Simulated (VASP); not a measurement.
# LiAl16O24 (a cell with a defect) in VASP: a series of runs

The runs below take LiAl16O24 (a cell with a defect) through single point, with PBE, r2SCANh.

Program: VASP 6.6.1. These are calculated values, not measurements. Logs are shortened: lines on timing, memory, paths and dates and some standing lists are left out, and cuts for length are marked.

### Step 1. The cell of the first run

The cell holds a defect, 41 atoms: a = 5.181 Å, b = 10.361 Å, c = 10.361 Å, α = 55.29°, β = 55.29°, γ = 55.29°.

### Step 2. Single point, PBE

INCAR reads:

```
  ALGO = Normal
  EDIFF = 1E-6
  ENCUT = 520
  GGA = PE
  ISIF = 2
  ISMEAR = -1
  LASPH = T
  LCHARG = F
  LREAL = Auto
  LWAVE = F
  NBANDS = 124
  NELECT = 194.0
  NELM = 80
  PREC = Accurate
  SIGMA = 0.01
```

KPOINTS reads:

```
k-points
0
Gamma
  1 1 1
```

POSCAR reads:

```
LiAl16O24
1.0
    2.4039417600      1.3879164200      4.3742070900
   -4.8078835200      2.7758328500      8.7484141900
    0.0000000000     -5.5516656900      8.7484141900
Al O Li
16 24 1
Direct
    0.6442335318      0.3231103092      0.3275346739
    0.8522979854      0.4276274393      0.4256077246
    0.1456352217      0.0735163270      0.0757306419
    0.3512043494      0.1729201789      0.1816955543
    0.6399614541      0.3203143815      0.8173614436
    0.8313336205      0.4165684340      0.9195217727
    0.1446489395      0.0727459667      0.5749176295
    0.3507110469      0.1749123261      0.6766586135
    0.6458078282      0.8262754236      0.3248733994
    0.8518084002      0.9285291119      0.4265534426
    0.1653742194      0.5848715076      0.0816899685
    0.3564956553      0.6809933947      0.1840927027
    0.6454795141      0.8282593572      0.8198240245
    0.8507925559      0.9278233960      0.9257235890
    0.1442767641      0.5736768628      0.5757663612
    0.3521374005      0.6780972430      0.6740076784
    0.4437048727      0.0236668828      0.3799236038
    0.9439677100      0.1310921487      0.2731878903
    0.0615100771      0.3761263265      0.2208933765
    0.7459608606      0.2137617588      0.0332160189
    0.2476721382      0.2854709912      0.4648733187
    0.5709409399      0.4761928102      0.1178512844
    0.4435004944      0.0236097064      0.8798973554
    0.9431416051      0.1271454698      0.7726413637
    0.0449531442      0.3718852904      0.7236671574
    0.7480681964      0.2163514279      0.5339321332
    0.2340296742      0.2912123108      0.9619256949
    0.5484973363      0.4777437050      0.6215089933
    0.4480446209      0.5235176018      0.3798868940
    0.9515666187      0.6294134379      0.2777043563
    0.0533306658      0.8741293400      0.2288212319
    0.7625133103      0.7100199283      0.0394637848
    0.2484111256      0.7849100096      0.4675054305
    0.5530177292      0.9776552680      0.1215821277
    0.4254855311      0.5250761247      0.8835754277
    0.9350724328      0.6251162826      0.7805394818
    0.0525820550      0.8701754465      0.7282650313
    0.7487645366      0.7157481761      0.5365742936
    0.2505348534      0.7875719627      0.9681983872
    0.5528073780      0.9775662821      0.6215816074
    0.9981474176      0.5002088312      0.0012727880
```

Potentials or basis: VASP PAW PBE potentials, release 64 (Al, O, Li_sv).

On the command line:

```
cat potpaw_PBE.64/Al/POTCAR potpaw_PBE.64/O/POTCAR potpaw_PBE.64/Li_sv/POTCAR > POTCAR
mpirun -np 1 vasp_gam > vasp.out
```

OUTCAR:

```text
EDIFF = 1E-6
   ENCUT = 520
   GGA = PE
   ISIF = 2
   ISMEAR = -1
   LASPH = T
   LREAL = Auto
   NELECT = 194.0
   NELM = 80
   PREC = Accurate

 ion  position               nearest neighbor table
   1  0.644  0.323  0.328-  21 1.83  18 1.86  22 1.93  29 1.97  26 2.01  19 2.03   2 2.68   8 2.80
                            41 2.80   4 2.83  12 2.85  10 3.22   2 3.24
   2  0.852  0.428  0.426-  21 1.83  28 1.87  30 1.91  29 1.95  19 1.99  26 2.05   1 2.68  11 2.79
                            15 2.83   7 2.84   5 3.18   1 3.24   9 3.26
   3  0.146  0.074  0.076-  20 1.86  23 1.87  31 1.88  18 1.97  34 1.97  27 2.05   4 2.70   6 2.79
                            10 2.81  14 2.82  12 3.18   4 3.24   8 3.26
   4  0.351  0.173  0.182-  20 1.84  17 1.87  19 1.88  18 1.96  34 1.96  27 2.15   3 2.70   9 2.77
                            41 2.82   1 2.83   5 2.90   7 3.21   3 3.24
   5  0.640  0.320  0.817-  24 1.83  27 1.84  28 1.86  25 2.00  35 2.08  20 2.10   6 2.57  41 2.82
                             8 2.83  16 2.85   4 2.90   2 3.18  14 3.18   6 3.33
   6  0.831  0.417  0.920-  25 1.87  27 1.88  35 1.88  20 1.91  22 1.94  36 1.98  41 2.18   5 2.57
                            11 2.77   3 2.79  15 2.79   5 3.33
   7  0.145  0.073  0.575-  26 1.85  17 1.86  37 1.91  24 1.95  40 1.98  21 2.06   8 2.69  14 2.81
                            10 2.83   2 2.84   4 3.21  16 3.23   8 3.24
   8  0.351  0.175  0.677-  26 1.85  25 1.87  23 1.91  40 1.95  24 1.98  21 2.05   7 2.69  13 2.77
                             1 2.80   5 2.83   7 3.24  15 3.26   3 3.26
   9  0.646  0.826  0.325-  33 1.85  30 1.87  34 1.91  17 1.95  31 1.98  38 2.05  10 2.69   4 2.77
                            16 2.80  12 2.83  10 3.24   2 3.26  14 3.26
  10  0.852  0.929  0.427-  33 1.85  40 1.86  18 1.91  31 1.95  17 1.98  38 2.06   9 2.69   3 2.81
                             7 2.83  15 2.84  13 3.21   1 3.22   9 3.24
  11  0.165  0.585  0.082-  30 1.87  32 1.88  22 1.88  39 1.91  35 1.94  19 1.98  41 2.18  12 2.57
                             6 2.77  14 2.79   2 2.79  12 3.33
  12  0.356  0.681  0.184-  31 1.83  32 1.84  29 1.86  30 2.00  22 2.08  39 2.10  11 2.57  41 2.82
                             9 2.83   1 2.85  13 2.90  15 3.18   3 3.18  11 3.33
  13  0.645  0.828  0.820-  39 1.84  40 1.87  36 1.88  37 1.96  23 1.96  32 2.14  14 2.70   8 2.77
                            41 2.83  16 2.83  12 2.90  10 3.21  14 3.24
  14  0.851  0.928  0.926-  39 1.86  34 1.87  24 1.88  37 1.97  23 1.97  32 2.06  13 2.70  11 2.79
                             7 2.81   3 2.82   5 3.18  13 3.24   9 3.26
  15  0.144  0.574  0.576-  38 1.83  29 1.87  25 1.91  28 1.95  36 1.99  33 2.05  16 2.68   6 2.79
                             2 2.83  10 2.84  12 3.18  16 3.24   8 3.26
  16  0.352  0.678  0.674-  38 1.83  37 1.86  35 1.93  28 1.97  33 2.01  36 2.03  15 2.68   9 2.80
                            41 2.81  13 2.83   5 2.85   7 3.23  15 3.24
  17  0.444  0.024  0.380-   7 1.86   4 1.87   9 1.95  10 1.98
  18  0.944  0.131  0.273-   1 1.86  10 1.91   4 1.96   3 1.97
  19  0.062  0.376  0.221-   4 1.88  11 1.98   2 1.99  41 1.99   1 2.03
  20  0.746  0.214  0.033-   4 1.84   3 1.86   6 1.91   5 2.10
  21  0.248  0.285  0.465-   1 1.83   2 1.83   8 2.05   7 2.06
  22  0.571  0.476  0.118-  11 1.88  41 1.91   1 1.93   6 1.94  12 2.08
  23  0.444  0.024  0.880-   3 1.87   8 1.91  13 1.96  14 1.97
[... 5 lines left out ...]
  29  0.448  0.524  0.380-  12 1.86  15 1.87   2 1.95   1 1.97
  30  0.952  0.629  0.278-   9 1.87  11 1.87   2 1.91  12 2.00
  31  0.053  0.874  0.229-  12 1.83   3 1.88  10 1.95   9 1.98
  32  0.763  0.710  0.039-  12 1.84  11 1.88  41 1.94  14 2.06  13 2.14
  33  0.248  0.785  0.468-  10 1.85   9 1.85  16 2.01  15 2.05
  34  0.553  0.978  0.122-  14 1.87   9 1.91   4 1.96   3 1.97
  35  0.425  0.525  0.884-   6 1.88  41 1.92  16 1.93  11 1.94   5 2.08
  36  0.935  0.625  0.781-  13 1.88   6 1.98  15 1.99  41 2.00  16 2.03
  37  0.053  0.870  0.728-  16 1.86   7 1.91  13 1.96  14 1.97
  38  0.749  0.716  0.537-  16 1.83  15 1.83   9 2.05  10 2.06
  39  0.251  0.788  0.968-  13 1.84  14 1.86  11 1.91  12 2.10
  40  0.553  0.978  0.622-  10 1.86  13 1.87   8 1.95   7 1.98
  41  0.998  0.500  0.001-  22 1.91  35 1.92  27 1.94  32 1.94  19 1.99  36 2.00  11 2.18   6 2.18
                             1 2.80  16 2.81  12 2.82   5 2.82   4 2.82  13 2.83

  LATTYP: Found a base centered monoclinic cell.
 ALAT       =    14.1357249055
 B/A-ratio  =     0.6802457681
 C/A-ratio  =     0.3664920511
 COS(beta)  =    -0.1016821385

  Lattice vectors:

 A1 = (   7.2118252800,  -1.3879164300,  -4.3742071000)
 A2 = (   2.4039417600,   6.9395821100,  -4.3742071000)
 A3 = (   2.4039417600,   1.3879164200,   4.3742070900)

Analysis of symmetry for initial positions (statically):
=====================================================================
 Subroutine PRICEL returns:
 Original cell was already a primitive cell.

 Routine SETGRP: Setting up the symmetry group for a
 base centered monoclinic supercell.

 Subroutine GETGRP returns: Found  1 space group operations
 (whereof  1 operations were pure point group operations)
[... 132 lines left out ...]

  Cartesian coordinates                     Fractional coordinates (reciprocal lattice)
     0.207991728  0.120084080  0.076204287     1.000000000  0.000000000  0.000000000
    -0.103995864  0.060042040  0.038102144    -0.000000000  1.000000000  0.000000000
    -0.000000000 -0.120084080  0.038102144     0.000000000  0.000000000  1.000000000

  Length of vectors
     0.251967932  0.125983966  0.125983966

  Shift w.r.t. Gamma in fractional coordinates (k-lattice)
     0.000000000  0.000000000  0.000000000

 Subroutine IBZKPT returns following result:
 ===========================================

 Found      1 irreducible k-points:

 Following reciprocal coordinates:
            Coordinates               Weight
  0.000000  0.000000  0.000000      1.000000
   k-points           NKPTS =      1   k-points in BZ     NKDIM =      1   number of bands    NBANDS=    124
   number of dos      NEDOS =    301   number of ions     NIONS =     41
   total plane-waves  NPLWV = 256000
   dimension x,y,z NGX =    40 NGY =   80 NGZ =   80
   dimension x,y,z NGXF=    80 NGYF=  160 NGZF=  160
   ions per type =              16  24   1
   NGX,Y,Z   is equivalent  to a cutoff of  12.84, 12.84, 12.84 a.u.
   NGXF,Y,Z  is equivalent  to a cutoff of  25.67, 25.67, 25.67 a.u.
 SYSTEM =  unknown system
   PREC   = accura    normal or accurate (medium, high low for compatibility)
   ISTART =      0    job   : 0-new  1-cont  2-samecut
   ICHARG =      2    charge: 1-file 2-atom 10-const
   ISPIN  =      1    spin polarized calculation?
   LNONCOLLINEAR =      F non collinear calculations
   LSORBIT =      F    spin-orbit coupling
   LASPH  =      T    aspherical Exc in radial PAW
   ENCUT  =  520.0 eV  38.22 Ry    6.18 a.u.   9.63 19.27 19.27*2*pi/ulx,y,z
   NELM   =     80;   NELMIN=  2; NELMDL= -5     # of ELM steps
   EDIFF  = 0.1E-05   stopping-criterion for ELM
   LREAL  =      T    real-space projection
   EDIFFG = 0.1E-04   stopping-criterion for IOM
   NSW    =      0    number of steps for IOM
   IBRION =     -1    ionic relax: 0-MD 1-quasi-New 2-CG
   NFREE  =      0    steps in history (QN), initial steepest desc. (CG)
   ISIF   =      2    stress and relaxation
   ISYM   =      2    0-nonsym 1-usesym 2-fastsym
   POTIM  = 0.5000    time-step for ionic-motion
   TEBEG  =    0.0;   TEEND  =   0.0 temperature during run
   PSTRESS=    0.0 pullay stress
   NELECT =     194.0000    total number of electrons
   NUPDOWN=      -1.0000    fix difference up-down
   EMIN   =  10.00;   EMAX   =-10.00  energy-range for DOS
   EFERMI =   0.00;   METHOD = LEGACY
   ISMEAR =    -1;   SIGMA  =   0.01  broadening in eV -4-tet -1-fermi 0-gaus
   EFERMI_NEDOS =   21; number of points for ismear=-14 and -15
   IALGO  =     38    algorithm
   IMIX   =      4    mixing-type and parameters
     AMIX     =   0.40;   BMIX     =  1.00
     AMIX_MAG =   1.60;   BMIX_MAG =  1.00
  volume/ion in A,a.u.               =       8.54        57.65
  Fermi-wavevector in a.u.,A,eV,Ry     =   1.344444  2.540631 24.592943  1.807530
  Thomas-Fermi vector in A             =   2.472437
   LORBIT       =      0    0 simple, 1 ext, 2 COOP (PROOUT), +10 PAW based schemes
   GGA     = PE    functional components
   LHFCALC =     F    Hartree Fock is set to
   AEXX    =    0.0000 exact exchange contribution
   IVDW    =     0    specifies the selected vdW correction
   LEPSILON=     F    determine dielectric tensor
   LRPA    =     F    only Hartree local field effects (RPA)
 non-spin polarized calculation
  energy-cutoff  :      520.00
  volume of cell :      350.27
 maximum number of plane-waves:      4692
 NGX is ok and might be reduce to    40
   NGX = 19   NGY = 39   NGZ = 39

 number of electron     194.0000009 magnetization

 Free energy of the ion-electron system (eV)
  ---------------------------------------------------
  ext. energy  EPLUGINS =         0.00000000
  ---------------------------------------------------
  free energy    TOTEN  =      -307.87705655 eV

  energy without entropy =     -307.87705655  energy(sigma->0) =     -307.87705655

 E-fermi :   6.3578     XC(G=0): -11.5759

 val. band max:        6.0515083719   @ k =   0.0000   0.0000   0.0000
 cond. band min:      11.8132242518   @ k =   0.0000   0.0000   0.0000
 fundamental gap:      5.7617158799
 Fermi energy:         6.3578316486

 k-point     1 :       0.0000    0.0000    0.0000
  band No.  band energies     occupation
      1     -36.7052      2.00000
      2     -13.0506      2.00000
      3     -12.0679      2.00000
      4     -12.0331      2.00000
      5     -11.9179      2.00000
      6     -11.8799      2.00000
[... 101 lines left out ...]
    108      15.4445      0.00000
    109      15.5142      0.00000
 [bands above 109 left out]

------------------------ aborting loop because EDIFF is reached ----------------------------------------

  FORCE on cell =-STRESS in cart. coord.  units (eV):
  Direction    XX          YY          ZZ          XY          YZ          ZX
  --------------------------------------------------------------------------------------
  -------------------------------------------------------------------------------------
  Total       -9.4855173     -3.9631139      0.3086707     -5.3990748     -0.8693039     -0.8534188
  in kB      -43.3884128    -18.1279753      1.4119136    -24.6963111     -3.9763478     -3.9036868
  external PRESSURE =     -20.0348248 kB  Pullay stress =       0.0000000 kB

 VOLUME and BASIS-vectors are now :
 -----------------------------------------------------------------------------
  energy-cutoff  :      520.00
  volume of cell :      350.27
      direct lattice vectors                 reciprocal lattice vectors
     2.403941760  1.387916420  4.374207090     0.207991728  0.120084080  0.076204287
    -4.807883520  2.775832850  8.748414190    -0.103995864  0.060042040  0.038102144
     0.000000000 -5.551665690  8.748414190    -0.000000000 -0.120084080  0.038102144

 POSITION                                       TOTAL-FORCE (eV/Angst)
 -----------------------------------------------------------------------------------
     -0.00478     -0.02732      8.51012        -0.002220     -0.006789     -0.007933
     -0.00711      0.00711     11.19258        -0.002770     -0.002450      0.009351
     -0.00336     -0.01423      1.94271         0.003735     -0.003095     -0.015519
      0.01289     -0.04127      4.63857         0.004035     -0.000722      0.005649
     -0.00160     -2.76037     12.75218         0.008988      0.004451     -0.005977
     -0.00433     -2.79473     15.32510        -0.000779     -0.004508     -0.005703
[... 33 lines left out ...]
     -3.37111      0.03000     16.40810         0.002322      0.000850      0.000177
     -0.00546      2.76678      8.75327        -0.001123      0.017059     -0.005802
 -----------------------------------------------------------------------------------
    total drift:                               -0.003010     -0.000808     -0.006737

  FREE ENERGIE OF THE ION-ELECTRON SYSTEM (eV)
  ---------------------------------------------------
  free  energy   TOTEN  =      -307.8770565509 eV

  energy  without entropy=     -307.8770565509  energy(sigma->0) =     -307.87705655
```

Run time: 2.8 min. Hardware: 1 thread of Intel Xeon Platinum 8259CL at 2.50GHz (Skylake/Cascade Lake), shared host; peak memory 0.52 GiB.

What came out:

* Free energy: -307.8771 eV
* Largest force: 0.018 eV/Å

Forces on the atoms (eV/Å):
```
Al  -0.002 -0.007 -0.008
Al  -0.003 -0.002  0.009
Al   0.004 -0.003 -0.016
Al   0.004 -0.001  0.006
Al   0.009  0.004 -0.006
Al  -0.001 -0.005 -0.006
Al   0.002  0.002 -0.006
Al  -0.002  0.002  0.006
Al   0.000  0.001 -0.006
Al   0.000 -0.001  0.007
Al  -0.001 -0.007  0.005
Al  -0.008 -0.004  0.005
Al  -0.004 -0.001 -0.007
Al  -0.002  0.005  0.015
Al   0.001  0.003 -0.012
Al   0.000  0.009  0.009
O   -0.002 -0.001  0.000
O   -0.004  0.001  0.000
O    0.000 -0.002  0.005
O   -0.003 -0.004 -0.001
O    0.001  0.007  0.003
O    0.000 -0.012 -0.003
O   -0.005 -0.004  0.003
O   -0.003  0.001 -0.001
O    0.005  0.005  0.000
O   -0.002 -0.005 -0.003
O    0.010  0.001 -0.006
O    0.002 -0.005  0.000
O   -0.001  0.002  0.003
O   -0.002 -0.004  0.000
O    0.001  0.002  0.001
O   -0.010 -0.003  0.006
O    0.000  0.002  0.000
O    0.005  0.001 -0.003
O    0.001  0.011  0.007
O    0.001  0.000 -0.005
O    0.003 -0.003  0.000
O    0.004 -0.006  0.004
O    0.002  0.003  0.000
O    0.002  0.001  0.000
Li  -0.001  0.017 -0.006
```

Levels at points of the mesh, in eV from the Fermi level:
```tsv
k point	band 94	band 95	band 96	band 97	band 98	band 99	band 100	band 101
(0.00, 0.00, 0.00)	-0.53	-0.53	-0.33	-0.31	5.46	8.30	8.55	8.65
```

Caveat: the k points lie up to 1.22 Å⁻¹ apart; the cell carries a net charge on a neutralising background, which shifts energy and pressure; the cell is charged against a uniform background, so pressure and absolute levels hang on convention; the cutoff is under 1.25 times the usual one of these potentials, so pressure, stress and relaxed cells hold a basis-set (Pulay) error.

[end of part 1 of 4]
